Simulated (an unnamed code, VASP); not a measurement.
# C (amorphous carbon): VASP beside the unnamed code

One calculation is typed for both programs; each brings its own data sets. How far apart do they land? The cell is taken from a series of runs on this material, whose earlier steps may have relaxed, scaled, displaced or heated it; both programs get it as it stands.

Main program and level: unnamed code; plane waves, with VASP 6.6.1 beside it; PBE.

## 1. The starting structure

The cell holds 150 atoms: 150 C. Its edges and angles: a = 10.082 Å, b = 10.082 Å, c = 10.082 Å, α = 90.0°, β = 90.0°, γ = 90.0°. As first built, before any earlier steps moved the atoms or strained the cell (in the runner's words): 150 atoms (150 C) placed at random at 2.92 g/cm^3, melted at 6000 K for 10 ps at fixed volume with the Tersoff potential (Tersoff, Phys. Rev. B 39, 5566 (1989)). Quenched from 6000 K to 300 K at 100 K/ps and fixed volume, held 5 ps, then minimised at fixed cell.

## 2. VASP: single point, PBE

With cell and atoms fixed, the geometry can't cause a difference; cores, projectors, grids and the points listed under the comparison can.

Lines of VASP's logs that name or quote its potential files are left out.

INCAR reads:

```
SYSTEM = C
PREC = Accurate
ENCUT = 600
EDIFF = 1E-06
NELM = 120
ISMEAR = 0
SIGMA = 0.05
LREAL = Auto
ALGO = Normal
GGA = PE
NBANDS = 405
LORBIT = 11
LWAVE = .FALSE.
LCHARG = .FALSE.
ISIF = 2
LASPH = .TRUE.
GGA_COMPAT = .FALSE.
EFERMI = MIDGAP
```

POSCAR reads:

```
C
1.0
   10.0824000000      0.0000000000      0.0000000000
    0.0000000000     10.0824000000      0.0000000000
    0.0000000000      0.0000000000     10.0824000000
C
150
Direct
    0.1853800000      0.2501400000      0.6872600000
    0.4212000000      0.1594600000      0.7658900000
    0.0310200000      0.2229000000      0.3318100000
    0.0184300000      0.4832300000      0.7008700000
    0.0661600000      0.2620700000      0.4678200000
    0.3594800000      0.9211200000      0.7780500000
    0.5029700000      0.5386500000      0.8939200000
    0.3344400000      0.1862000000      0.3381400000
    0.1080400000      0.2428500000      0.9677300000
    0.6406700000      0.7653600000      0.0654200000
    0.8461300000      0.5066000000      0.3995400000
    0.0164500000      0.9840500000      0.9778600000
    0.6757000000      0.7347800000      0.9220100000
    0.3654000000      0.8408100000      0.0464200000
    0.0016500000      0.8328200000      0.4866000000
    0.6429600000      0.8059800000      0.3370500000
    0.2081800000      0.6144200000      0.7354900000
    0.7211500000      0.7140700000      0.5927500000
    0.8696500000      0.4769900000      0.9275000000
    0.2283400000      0.1555200000      0.9458400000
    0.6167200000      0.3568800000      0.0003100000
    0.1842100000      0.0098500000      0.9586400000
    0.8836700000      0.2734900000      0.3006300000
    0.8214300000      0.2763200000      0.1585600000
    0.6735200000      0.4850000000      0.0510200000
    0.0094900000      0.4631500000      0.8680300000
    0.9085800000      0.0139500000      0.0988600000
    0.4630400000      0.0395100000      0.0929400000
    0.0493000000      0.2255900000      0.0941000000
    0.1745100000      0.2327800000      0.5387200000
[... 114 atom lines left out ...]
    0.4443900000      0.4456600000      0.4966100000
    0.8055700000      0.6175500000      0.6394700000
    0.5179300000      0.7481000000      0.7118200000
    0.3207300000      0.3629900000      0.8394600000
    0.0343800000      0.7488300000      0.6166600000
    0.8610400000      0.3713800000      0.4091900000
```

KPOINTS reads:

```
Automatic mesh
0
Gamma
1 1 1
0 0 0
```

PAW data sets: C (PBE family, release 64).

Command:

```sh
export OMP_NUM_THREADS=3
mpirun -np 1 vasp_gam
```

Numbers of over 12 decimals in the logs are rounded to 6 here.

The program printed:

```text
[banner, memory and clock lines left out]
running    1 mpi-ranks, on    1 nodes
[...]
Offloading initialized ...    1 GPUs detected
[...]
LDA part: xc-table for (Slater+PW92), standard interpolation
 POSCAR, INCAR and KPOINTS ok, starting setup
[...]
entering main loop
       N       E                     dE             d eps       ncg     rms          rms(c)
DAV:   1     0.441915230723E+04    0.44192E+04   -0.39240E+05   810   0.170E+03
DAV:   2    -0.880506395825E+03   -0.52997E+04   -0.49595E+04  1031   0.360E+02
DAV:   3    -0.131303512511E+04   -0.43253E+03   -0.42271E+03  1012   0.974E+01
DAV:   4    -0.132453653394E+04   -0.11501E+02   -0.11407E+02   980   0.170E+01
[...]
DAV:  18    -0.126853478752E+04   -0.11651E-04   -0.28815E-05   972   0.919E-03    0.822E-03
DAV:  19    -0.126853479003E+04   -0.25072E-05   -0.94544E-06   964   0.512E-03    0.394E-03
DAV:  20    -0.126853479013E+04   -0.10369E-06   -0.21317E-06   548   0.211E-03
   1 F= -.12685348E+04 E0= -.12685329E+04  d E =-.368036E-02
```

From OUTCAR (step 2):

```text
  FREE ENERGIE OF THE ION-ELECTRON SYSTEM (eV)
  ---------------------------------------------------
  free  energy   TOTEN  =     -1268.5347901347 eV

  energy  without entropy=    -1268.5311097713  energy(sigma->0) =    -1268.53294995
```

The run ends at a pressure of -5.14 GPa, with forces up to 0.057 eV/Å.

## 3. The unnamed code: single point, PBE

The unnamed code runs on its default PAW (the set named soft_2) files.

The same cell, functional, mesh and smearing now go to the unnamed code, which takes its cutoff from its data sets.

input.yaml reads:

```yaml
crystal:
  lattice:
    - [10.0824, 0.0, 0.0]
    - [0.0, 10.0824, 0.0]
    - [0.0, 0.0, 10.0824]
  atoms:
    - { symbol: C, position: [0.18538, 0.25014, 0.68726] }
    - { symbol: C, position: [0.4212, 0.15946, 0.76589] }
    - { symbol: C, position: [0.03102, 0.2229, 0.33181] }
    - { symbol: C, position: [0.01843, 0.48323, 0.70087] }
    - { symbol: C, position: [0.06616, 0.26207, 0.46782] }
    - { symbol: C, position: [0.35948, 0.92112, 0.77805] }
    - { symbol: C, position: [0.50297, 0.53865, 0.89392] }
    - { symbol: C, position: [0.33444, 0.1862, 0.33814] }
    - { symbol: C, position: [0.10804, 0.24285, 0.96773] }
    - { symbol: C, position: [0.64067, 0.76536, 0.06542] }
    - { symbol: C, position: [0.84613, 0.5066, 0.39954] }
    - { symbol: C, position: [0.01645, 0.98405, 0.97786] }
    - { symbol: C, position: [0.6757, 0.73478, 0.92201] }
    - { symbol: C, position: [0.3654, 0.84081, 0.04642] }
    - { symbol: C, position: [0.00165, 0.83282, 0.4866] }
    - { symbol: C, position: [0.64296, 0.80598, 0.33705] }
    - { symbol: C, position: [0.20818, 0.61442, 0.73549] }
    - { symbol: C, position: [0.72115, 0.71407, 0.59275] }
    - { symbol: C, position: [0.86965, 0.47699, 0.9275] }
    - { symbol: C, position: [0.22834, 0.15552, 0.94584] }
    - { symbol: C, position: [0.61672, 0.35688, 0.00031] }
    - { symbol: C, position: [0.18421, 0.00985, 0.95864] }
    - { symbol: C, position: [0.88367, 0.27349, 0.30063] }
    - { symbol: C, position: [0.82143, 0.27632, 0.15856] }
    - { symbol: C, position: [0.67352, 0.485, 0.05102] }
    - { symbol: C, position: [0.00949, 0.46315, 0.86803] }
    - { symbol: C, position: [0.90858, 0.01395, 0.09886] }
    - { symbol: C, position: [0.46304, 0.03951, 0.09294] }
    - { symbol: C, position: [0.0493, 0.22559, 0.0941] }
    - { symbol: C, position: [0.17451, 0.23278, 0.53872] }
[... 114 atom lines left out ...]
    - { symbol: C, position: [0.44439, 0.44566, 0.49661] }
    - { symbol: C, position: [0.80557, 0.61755, 0.63947] }
    - { symbol: C, position: [0.51793, 0.7481, 0.71182] }
    - { symbol: C, position: [0.32073, 0.36299, 0.83946] }
    - { symbol: C, position: [0.03438, 0.74883, 0.61666] }
    - { symbol: C, position: [0.86104, 0.37138, 0.40919] }
kpoints:
  mp_grid: { grid: [1, 1, 1] }
hamiltonian:
  xc: pbe
scf:
  occupations: { method: gaussian, width: 0.05 }
output:
  forces: true
  stress: true
  populations: true
  dos:
    method: { smearing: { sigma: 0.1 } }
    de: 0.1
    projected: { site_lists: { C: [C] } }
  eigenvalues: true
  write_density: true
  write_potential: true
  volumetric_format: npy
```

Command:

```sh
dft run input.yaml --threads 4 --pin off --max-ram 8192MiB --backend cpu --events-out ev --progress --plain --runs-dir out
```

The program printed:

```text
Engine: dft, aarch64-unknown-linux-gnu
Pseudopotentials: kind: paw
Pseudopotential: C, paw, valence charge 4, recommended cutoff 420 eV (normal), C.paw
Functional definition: PBE
  parameter kappa = 0.804
  parameter beta = 0.066725
  exchange = pbe_x(kappa = kappa, mu = beta*pi^2/3)
  correlation = pbe_c(beta = beta)
Crystal: 150 atoms, lattice volume = 1024.924 Å³
Basis set: ecut = 420 eV, 20005 PW (Γ), exchange–correlation on 144×144×144 points (8 copies of the dense FFT grid, shifted against one another)
Bands: 450, of which v1, the nominal top of the filled ones, is band 300 counted from 1 (299 counted from 0)
Symmetry: 1 space group operations
Space group: P1 (ITA 1), of the structure as read, at distance tolerance 1.0e-4 Å
k-points: 1
Non-local potential: C, projectors of the file, l = 0: 2, l = 1: 2, l = 2: 1
PAW form: soft (Blöchl's): semilocal exchange-correlation on the pseudo side does not see the compensation charge
PAW one-centre angular grid: C, 110 points (default); XC on 64 Gauss nodes
Initial density: superposition of atomic densities (neutral atoms: chi_scale 0, normalization atom), corrected by the library's trained network
Initial wavefunctions: pseudopotential atomic-orbital guess
Functional: x = pbe(κ = 0.804, μ = 0.219515), c = pbe(β = 0.066725)
SCF iter   1: F=—  HF=-37526.520804 eV  |F-HF|=—  |Δ(HF+E_count)|=         —  Δρ=1.69e-2  dr2=6.82e0  ethr=1.77e-3  ⟨swp⟩=6.0  Hψ=1839  notcnv=0  defer=116
preconditioner: auto → Resta (q_TF=auto, 2.495 Å⁻¹)  ε∞=4.6  [insulator: Δε(μ)=0.201 eV  Ē_g=15.047 eV  σ=0.050 eV  W_gap=1.00  n_scr=256 (ndim 8)  ℏωp=28.4 eV  f_vac=0.002  D(μ)=0.80/eV (n_scr^D=0)  ε∞_Penn≈4.6]
SCF iter   2: F=—  HF=-37525.764208 eV  |F-HF|=—  |Δ(HF+E_count)|=   7.57e-1  Δρ=8.26e-3  dr2=1.47e0  ethr=1.14e-3  ⟨swp⟩=1.0  Hψ=518  notcnv=0  defer=126
SCF iter   3: F=—  HF=-37525.476999 eV  |F-HF|=—  |Δ(HF+E_count)|=   2.87e-1  Δρ=2.19e-3  dr2=9.90e-2  ethr=2.45e-4  ⟨swp⟩=2.0  Hψ=467  notcnv=0  defer=140
SCF iter   4: F=—  HF=-37525.466249 eV  |F-HF|=—  |Δ(HF+E_count)|=   1.08e-2  Δρ=6.68e-4  dr2=4.64e-3  ethr=1.65e-5  ⟨swp⟩=2.0  Hψ=737  notcnv=0  defer=140
SCF iter   5: F=—  HF=-37525.466003 eV  |F-HF|=—  |Δ(HF+E_count)|=   2.45e-4  Δρ=1.62e-4  dr2=4.11e-4  ethr=7.73e-7  ⟨swp⟩=3.0  Hψ=650  notcnv=0  defer=140
SCF iter   6: F=—  HF=-37525.466047 eV  |F-HF|=—  |Δ(HF+E_count)|=   4.33e-5  Δρ=3.47e-5  dr2=1.20e-5  ethr=6.86e-8  ⟨swp⟩=3.0  Hψ=516  notcnv=0  defer=140
SCF iter   7: F=—  HF=-37525.467897 eV  |F-HF|=—  |Δ(HF+E_count)|=   1.85e-3  Δρ=8.82e-6  dr2=1.39e-6  ethr=2.00e-9  ⟨swp⟩=2.0  Hψ=605  notcnv=0  defer=140
SCF iter   8: F=—  HF=-37525.467897 eV  |F-HF|=—  |Δ(HF+E_count)|=   4.21e-7  Δρ=2.62e-6  dr2=1.17e-7  ethr=2.32e-10  ⟨swp⟩=3.0  Hψ=641  notcnv=0  defer=140
SCF iter   9: F=-37525.467897 eV  HF=-37525.467897 eV  |F-HF|=2.69e-9  |Δ(HF+E_count)|=   3.03e-8  Δρ=7.87e-7  dr2=9.60e-9  ethr=1.67e-11  ⟨swp⟩=21.0  Hψ=3567  notcnv=0
SCF 1 converged in 9 iterations: F = -37525.467897 eV  dr2 = 9.60e-9
  greatest PAW one-centre occupation: 0.697 electrons in one spin orbital (limit 2), on the C atom at site 75 (counted from 0), in its partial waves of l = 0
SCF converged after 9 iterations
Free energy (F): -37525.467897 eV
Harris-Foulkes:  -37525.467897 eV  (|F-HF|=2.69e-9)
Internal energy: -37525.464200 eV  (E = F + TS)
E sigma→0 (E₀):  -37525.466049 eV
Entropy (-TS):   -0.003697 eV (-0.025 meV/atom)
Fermi energy:    10.798123 eV
--- Per-component energies (eV) ---
  E_band       = 980.274798
  E_kinetic    = 13528.373203
  E_local      = -14535.551488  (includes V_loc(G=0)·N_el)
  E_nonlocal   = 4021.338419
  E_hartree    = 3929.901770
  E_xc         = -7197.012396
  E_vxc        = -8921.720230  (∫ρ·V_xc dr)
  E_paw        = -14862.058940  (= ΣΔE_a)
  E_vpaw       = -971.970632  (= ΣTr[D̂ρ^β])
  E_aug_tail   = 0.001165  (compensation charges beyond the density's cutoff)
  E_ewald      = -22410.455934
  E_smearing   = -0.003697  (= −TS)
  E_closure    = 0.000000  (closes the sum)
  Σ components = -37525.467897   (vs F -37525.467897, Δ=0.00e0)
--- Forces (eV/Å), atoms counted from 1 ---
  atom   1  C     -0.00310623    -0.00022568     0.00321032
  atom   2  C     -0.00288834     0.00173810     0.00296718
  atom   3  C     -0.00394896     0.00066506     0.00124618
  atom   4  C     -0.00062259     0.00149085     0.00003109
  atom   5  C      0.00530233     0.00106471     0.01092138
  atom   6  C     -0.00186833     0.00088470     0.00351386
  atom   7  C     -0.00836063     0.00259012    -0.00326987
  atom   8  C     -0.00224618     0.00286789    -0.00103214
  atom   9  C      0.00134133    -0.00123868     0.00350161
  atom  10  C     -0.00345416    -0.00241045     0.00566441
  atom  11  C     -0.00819615     0.01379971    -0.00800507
  atom  12  C     -0.00089310     0.00095356     0.00094693
[...]
atom 136  C      0.00299184     0.00335584    -0.00128302
  atom 137  C     -0.00727615    -0.00135967    -0.00721615
  atom 138  C     -0.00221951    -0.00441828     0.00152650
  atom 139  C     -0.00546438     0.00193531     0.00649080
  atom 140  C     -0.00170497     0.00234885    -0.00079404
  atom 141  C     -0.00093633    -0.00811969     0.00544497
  atom 142  C      0.00278961    -0.00578964    -0.00895847
  atom 143  C     -0.00060775     0.00429732    -0.00107073
  atom 144  C      0.00244821     0.00192435     0.00060759
  atom 145  C      0.00027974     0.00144021     0.00291133
  atom 146  C      0.00205584    -0.00132248     0.00222830
  atom 147  C     -0.00386891    -0.00470719    -0.00699793
  atom 148  C      0.00047735    -0.00086324    -0.00436161
  atom 149  C     -0.00237374    -0.00326475    -0.00029239
  atom 150  C      0.00019470    -0.01288797     0.00033946
  max |Σ_I F_I| component: 4.18e-5 eV/Å
--- Stress (GPa, compression-positive) ---
       -7.822010      -0.423067      -6.540852
       -0.423067      -3.713338       5.889158
       -6.540852       5.889158      -3.866089
  P = ⅓ Tr σ = -5.1338 GPa (-51.338 kbar)
--- Band table (eV) ---
  k-point 0: bands = [... 296 lower, 10.2635, 10.4008, 10.4642, 10.7156, 10.8807, 11.0323, 11.3161, 11.6931, ... 146 higher]
--- Löwdin populations: 150 sites ---
  site symbol       q [e]
     0      C      3.9897
     1      C      3.9782
     2      C      3.9857
     3      C      3.9824
     4      C      4.0012
     5      C      3.9740
     6      C      3.9826
     7      C      4.0576
     8      C      3.9648
     9      C      3.9763
    10      C      3.9677
    11      C      3.9942
    12      C      3.9727
    13      C      4.0070
    14      C      3.9754
    15      C      3.9591
    16      C      3.9465
    17      C      4.0192
    18      C      3.9581
    19      C      3.9740
    20      C      3.9123
    21      C      3.9690
    22      C      3.9445
    23      C      3.9849
[...]
142      C      3.9670
   143      C      3.9785
   144      C      3.9607
   145      C      3.9872
   146      C      3.9887
   147      C      4.0273
   148      C      3.9668
   149      C      4.0300
  spilling = 0.005722 (of n_electrons = 600.000000)
```

Elapsed: 19 s, on 4 threads of Arm Neoverse V2, shared host; peak memory 1.6 GiB.

## 4. Side by side

Known differences besides the potentials themselves: the cutoff is 420 eV in the unnamed code and 600 eV in VASP (PREC = Accurate, projectors in real space). Total energies have different zeros and are not compared.

The two programs side by side:

```csv
quantity,unnamed code,VASP,difference
pressure (GPa),-5.13,-5.14,+0.01
gap on the k mesh (eV),0.165,0.165,0.000
```

The largest component of a force difference here is 53 meV/Å. A gap on the mesh is an upper bound, since the band edges may lie between its points.

## 5. Summary of results

```yaml
r_m_s_force_difference_single_point_pbe: 15 meV/Å
```

In words: The r.m.s. force difference is 15 meV/Å (single point, PBE), beyond the 12 meV/Å picked in this series as the mark of a large difference. What causes the difference of the single point, PBE pair stays open here. Such differences can come from data sets, numerical settings and the points named under the comparisons, not from the functional's error against experiment.

[Lines on the potential files, build, host, timing and source positions are cut from VASP's logs without a mark.]

[Logs are printed without paths, hosts, clocks, repeated set-up lines and the standing remarks that a program may print on its own settings, such as how far it seeks lower states.]

[Hosts, paths, dates, database ids (printed as entryN), source tags and the programs' standing remarks are cut or masked in the printed files.]

[VASP runs that did not converge can be left out without a line of their own.]
